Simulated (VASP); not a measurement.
# ScCu (Pm-3m) in VASP: further runs, part 2 of 2

VASP 6.6.1. Earlier steps stand in the parts before.

## 3. Single point, PBEsol

This run uses another cell than the first one, of 11.06 Å³/atom.

INCAR reads:

```
  ALGO = Normal
  EDIFF = 1E-6
  ENCUT = 520
  GGA = PS
  ISIF = 2
  ISMEAR = -1
  LASPH = T
  LCHARG = F
  LREAL = F
  LWAVE = F
  NBANDS = 18
  NELM = 60
  PREC = Accurate
  SIGMA = 0.05
```

KPOINTS reads:

```
k-points
0
Gamma
  11 11 11
```

POSCAR reads:

```
ScCu
1.0
    2.8073667095      0.0000000000      0.0000000000
    0.0000000000      2.8073667095      0.0000000000
    0.0000000000      0.0000000000      2.8073667095
Sc Cu
1 1
Direct
    0.5000000000      0.5000000000      0.5000000000
    0.0000000000      0.0000000000      0.0000000000
```

Potentials or basis: VASP PAW PBE potentials, release 64 (Sc_sv, Cu).

Command:

```bash
$ cat potpaw_PBE.64/Sc_sv/POTCAR potpaw_PBE.64/Cu/POTCAR > POTCAR
$ mpirun -np 1 vasp_std > vasp.out
```

OUTCAR:

```text
EDIFF = 1E-6
   ENCUT = 520
   GGA = PS
   ISIF = 2
   ISMEAR = -1
   LASPH = T
   LREAL = F
   NELM = 60
   PREC = Accurate

 ion  position               nearest neighbor table
   1  0.500  0.500  0.500-   2 2.43   2 2.43   2 2.43   2 2.43   2 2.43   2 2.43   2 2.43   2 2.43

   2  0.000  0.000  0.000-   1 2.43   1 2.43   1 2.43   1 2.43   1 2.43   1 2.43   1 2.43   1 2.43

  LATTYP: Found a simple cubic cell.
 ALAT       =     2.8073667095

  Lattice vectors:

 A1 = (   2.8073667095,   0.0000000000,   0.0000000000)
 A2 = (   0.0000000000,   2.8073667095,   0.0000000000)
 A3 = (   0.0000000000,   0.0000000000,   2.8073667095)

Analysis of symmetry for initial positions (statically):
=====================================================================
 Subroutine PRICEL returns:
 Original cell was already a primitive cell.

 Routine SETGRP: Setting up the symmetry group for a
 simple cubic supercell.

 Subroutine GETGRP returns: Found 48 space group operations
 (whereof 48 operations were pure point group operations)
 out of a pool of 48 trial point group operations.

The static configuration has the point symmetry O_h .

Analysis of symmetry for dynamics (positions and initial velocities):
=====================================================================
 Subroutine PRICEL returns:
 Original cell was already a primitive cell.

 Routine SETGRP: Setting up the symmetry group for a
 simple cubic supercell.

 Subroutine GETGRP returns: Found 48 space group operations
 (whereof 48 operations were pure point group operations)
 out of a pool of 48 trial point group operations.

The dynamic configuration has the point symmetry O_h .

 Subroutine INISYM returns: Found 48 space group operations
 (whereof 48 operations are pure point group operations),
 and found     1 'primitive' translations

----------------------------------------------------------------------------------------

                                     Primitive cell

  volume of cell :      22.1257

  direct lattice vectors                    reciprocal lattice vectors
     2.807366710  0.000000000  0.000000000     0.356205691  0.000000000  0.000000000
     0.000000000  2.807366710  0.000000000     0.000000000  0.356205691  0.000000000
     0.000000000  0.000000000  2.807366710     0.000000000  0.000000000  0.356205691

  length of vectors
     2.807366710  2.807366710  2.807366710     0.356205691  0.356205691  0.356205691

  position of ions in fractional coordinates (direct lattice)
     0.500000000  0.500000000  0.500000000
     0.000000000  0.000000000  0.000000000

  ion indices of the primitive-cell ions
   primitive index   ion index
                 1           1
                 2           2

----------------------------------------------------------------------------------------

 KPOINTS: k-points

Automatic generation of k-mesh.
 Grid dimensions read from file:
 generate k-points for:   11   11   11

 Generating k-lattice:

  Cartesian coordinates                     Fractional coordinates (reciprocal lattice)
     0.032382336  0.000000000  0.000000000     0.090909091  0.000000000  0.000000000
     0.000000000  0.032382336  0.000000000     0.000000000  0.090909091  0.000000000
     0.000000000  0.000000000  0.032382336     0.000000000  0.000000000  0.090909091

  Length of vectors
     0.032382336  0.032382336  0.032382336

  Shift w.r.t. Gamma in fractional coordinates (k-lattice)
     0.000000000  0.000000000  0.000000000

 Subroutine IBZKPT returns following result:
 ===========================================

 Found     56 irreducible k-points:

 Following reciprocal coordinates:
            Coordinates               Weight
  0.000000  0.000000  0.000000      1.000000
  0.090909  0.000000  0.000000      6.000000
  0.181818  0.000000  0.000000      6.000000
  0.272727  0.000000  0.000000      6.000000
  0.363636  0.000000  0.000000      6.000000
  0.454545  0.000000  0.000000      6.000000
[... 16 lines left out ...]
  0.181818  0.090909  0.090909     24.000000
  0.272727  0.090909  0.090909     24.000000
 [... further k-points ...]
   k-points           NKPTS =     56   k-points in BZ     NKDIM =     56   number of bands    NBANDS=     18
   number of dos      NEDOS =    301   number of ions     NIONS =      2
   total plane-waves  NPLWV =  13824
   dimension x,y,z NGX =    24 NGY =   24 NGZ =   24
   dimension x,y,z NGXF=    48 NGYF=   48 NGZF=   48
   ions per type =               1   1
   NGX,Y,Z   is equivalent  to a cutoff of  14.21, 14.21, 14.21 a.u.
   NGXF,Y,Z  is equivalent  to a cutoff of  28.42, 28.42, 28.42 a.u.
 SYSTEM =  unknown system
   PREC   = accura    normal or accurate (medium, high low for compatibility)
   ISTART =      0    job   : 0-new  1-cont  2-samecut
   ICHARG =      2    charge: 1-file 2-atom 10-const
   ISPIN  =      1    spin polarized calculation?
   LNONCOLLINEAR =      F non collinear calculations
   LSORBIT =      F    spin-orbit coupling
   LASPH  =      T    aspherical Exc in radial PAW
   ENCUT  =  520.0 eV  38.22 Ry    6.18 a.u.   5.22  5.22  5.22*2*pi/ulx,y,z
   NELM   =     60;   NELMIN=  2; NELMDL= -5     # of ELM steps
   EDIFF  = 0.1E-05   stopping-criterion for ELM
   LREAL  =      F    real-space projection
   EDIFFG = 0.1E-04   stopping-criterion for IOM
   NSW    =      0    number of steps for IOM
   IBRION =     -1    ionic relax: 0-MD 1-quasi-New 2-CG
   NFREE  =      0    steps in history (QN), initial steepest desc. (CG)
   ISIF   =      2    stress and relaxation
   ISYM   =      2    0-nonsym 1-usesym 2-fastsym
   POTIM  = 0.5000    time-step for ionic-motion
   TEBEG  =    0.0;   TEEND  =   0.0 temperature during run
   PSTRESS=    0.0 pullay stress
   NELECT =      22.0000    total number of electrons
   NUPDOWN=      -1.0000    fix difference up-down
   EMIN   =  10.00;   EMAX   =-10.00  energy-range for DOS
   EFERMI =   0.00;   METHOD = LEGACY
   ISMEAR =    -1;   SIGMA  =   0.05  broadening in eV -4-tet -1-fermi 0-gaus
   EFERMI_NEDOS =   21; number of points for ismear=-14 and -15
   IALGO  =     38    algorithm
   IMIX   =      4    mixing-type and parameters
     AMIX     =   0.40;   BMIX     =  1.00
     AMIX_MAG =   1.60;   BMIX_MAG =  1.00
  volume/ion in A,a.u.               =      11.06        74.66
  Fermi-wavevector in a.u.,A,eV,Ry     =   1.633992  3.087797 36.326599  2.669930
  Thomas-Fermi vector in A             =   2.725705
   LORBIT       =      0    0 simple, 1 ext, 2 COOP (PROOUT), +10 PAW based schemes
   GGA     = PS    functional components
   LHFCALC =     F    Hartree Fock is set to
   AEXX    =    0.0000 exact exchange contribution
   IVDW    =     0    specifies the selected vdW correction
   LEPSILON=     F    determine dielectric tensor
   LRPA    =     F    only Hartree local field effects (RPA)
 non-spin polarized calculation
  energy-cutoff  :      520.00
  volume of cell :       22.13
 maximum number of plane-waves:       619
 NGX is ok and might be reduce to    24
   NGX = 11   NGY = 11   NGZ = 11

 number of electron      22.0000007 magnetization

 Free energy of the ion-electron system (eV)
  ---------------------------------------------------
  ext. energy  EPLUGINS =         0.00000000
  ---------------------------------------------------
  free energy    TOTEN  =        -9.24018776 eV

  energy without entropy =       -9.23124590  energy(sigma->0) =       -9.23571683

 E-fermi :   9.9659     XC(G=0): -13.6332

 val. band max:        9.9561757953   @ k =   0.3636   0.0909   0.0000
 cond. band min:      10.0213851426   @ k =   0.2727   0.0000   0.0000
 fundamental gap:      0.0652093473
 Fermi energy:         9.9658546899

 k-point     1 :       0.0000    0.0000    0.0000
  band No.  band energies     occupation
      1     -38.5562      2.00000
      2     -16.9479      2.00000
      3     -16.9479      2.00000
      4     -16.9479      2.00000
      5       1.1326      2.00000
      6       3.6659      2.00000
[... 10 lines left out ...]
     17      19.7093      0.00000
     18      19.7093      0.00000
[... 463 lines left out ...]
 k-point    24 :       0.2727    0.0909    0.0909
  band No.  band energies     occupation
      1     -38.4529      2.00000
      2     -17.5529      2.00000
      3     -16.9829      2.00000
      4     -16.9723      2.00000
      5       3.1225      2.00000
      6       4.2326      2.00000
[... 10 lines left out ...]
     17      22.4890      0.00000
     18      22.6233      0.00000

 [... further k-points ...]

------------------------ aborting loop because EDIFF is reached ----------------------------------------

  FORCE on cell =-STRESS in cart. coord.  units (eV):
  Direction    XX          YY          ZZ          XY          YZ          ZX
  --------------------------------------------------------------------------------------
  -------------------------------------------------------------------------------------
  Total       12.3188933     12.3188933     12.3188933      0.0000000     -0.0000000     -0.0000000
  in kB      892.0410450    892.0410450    892.0410450      0.0000000     -0.0000000     -0.0000000
  external PRESSURE =     892.0410450 kB  Pullay stress =       0.0000000 kB

 VOLUME and BASIS-vectors are now :
 -----------------------------------------------------------------------------
  energy-cutoff  :      520.00
  volume of cell :       22.13
      direct lattice vectors                 reciprocal lattice vectors
     2.807366710  0.000000000  0.000000000     0.356205691  0.000000000  0.000000000
     0.000000000  2.807366710  0.000000000     0.000000000  0.356205691  0.000000000
     0.000000000  0.000000000  2.807366710     0.000000000  0.000000000  0.356205691

 POSITION                                       TOTAL-FORCE (eV/Angst)
 -----------------------------------------------------------------------------------
      1.40368      1.40368      1.40368         0.000000      0.000000      0.000000
      0.00000      0.00000      0.00000         0.000000      0.000000      0.000000
 -----------------------------------------------------------------------------------
    total drift:                                0.000000      0.000000     -0.000000

  FREE ENERGIE OF THE ION-ELECTRON SYSTEM (eV)
  ---------------------------------------------------
  free  energy   TOTEN  =        -9.2401877597 eV

  energy  without entropy=       -9.2312458988  energy(sigma->0) =       -9.23571683
```

stdout:

```text
POSCAR found type information on POSCAR ScCu
 POSCAR found :  2 types and       2 ions
 scaLAPACK will be used
 -----------------------------------------------------------------------------
|                                                                             |
|                                                                             |
|     You enforced a specific xc type in the INCAR file but a different       |
|     I HOPE YOU KNOW WHAT YOU ARE DOING!                                     |
|                                                                             |
 -----------------------------------------------------------------------------

 LDA part: xc-table for (Slater+PW92), standard interpolation
 POSCAR, INCAR and KPOINTS ok, starting setup
 FFT: planning ... GRIDC
 FFT: planning ... GRID_SOFT
 FFT: planning ... GRID
 WAVECAR not read
 entering main loop
```

It took 12 s on 1 thread of Intel Xeon 6975P-C (Granite Rapids), shared host; peak memory 0.15 GiB.

Results:

- Free energy: -9.2402 eV
- Pressure: 89.2 GPa
- Band gap on the k mesh: zero (bands 11 and 12 overlap by 3.35 eV)

Caveat: the cell stands under pressure; the PAW data sets were made with another functional, which shifts forces and pressure a little.

## 4. Single point, PBEsol (11.06 Å³/atom)

This run uses another cell than the first one, of 11.06 Å³/atom.

INCAR reads:

```
SYSTEM = ScCu
PREC = Accurate ; ENCUT = 520
EDIFF = 1E-6 ; ISMEAR = -1
SIGMA = 0.05 ; LREAL = .False.
LASPH = .True. ; NELM = 60
ALGO = Normal ; ISIF = 2
LWAVE = .False. ; LCHARG = .True.
GGA = PS ; LELF = .True.
LVHAR = .True. ; NBANDS = 18
```

KPOINTS reads:

```
regular mesh
0
Gamma
  11 11 11
  0 0 0
```

POSCAR is that of step 3.

Command:

```bash
$ cat potpaw_PBE.64/Sc_sv/POTCAR potpaw_PBE.64/Cu/POTCAR > POTCAR
$ mpirun -np 1 vasp_std > vasp.out
```

Run time: 13 s. Hardware: 1 thread of Intel Xeon 6975P-C (Granite Rapids), shared host; peak memory 0.15 GiB.

It converged, with:

```yaml
Free_energy: -9.2402 eV
Pressure: 89.2 GPa
Band_gap_on_the_k_mesh: zero (bands 11 and 12 overlap by 3.35 eV)
```

Levels at points of the mesh, in eV from the Fermi level:
```csv
k point,band 9,band 10,band 11,band 12,band 13,band 14
"(0.00, 0.00, 0.00)",-4.45,-4.45,0.50,0.50,5.00,5.00
```

Caveat: the cell stands under pressure; the PAW data sets were made with another functional, which shifts forces and pressure a little.

The gap in the log of VASP goes by the Fermi energy; the results here count the filled bands.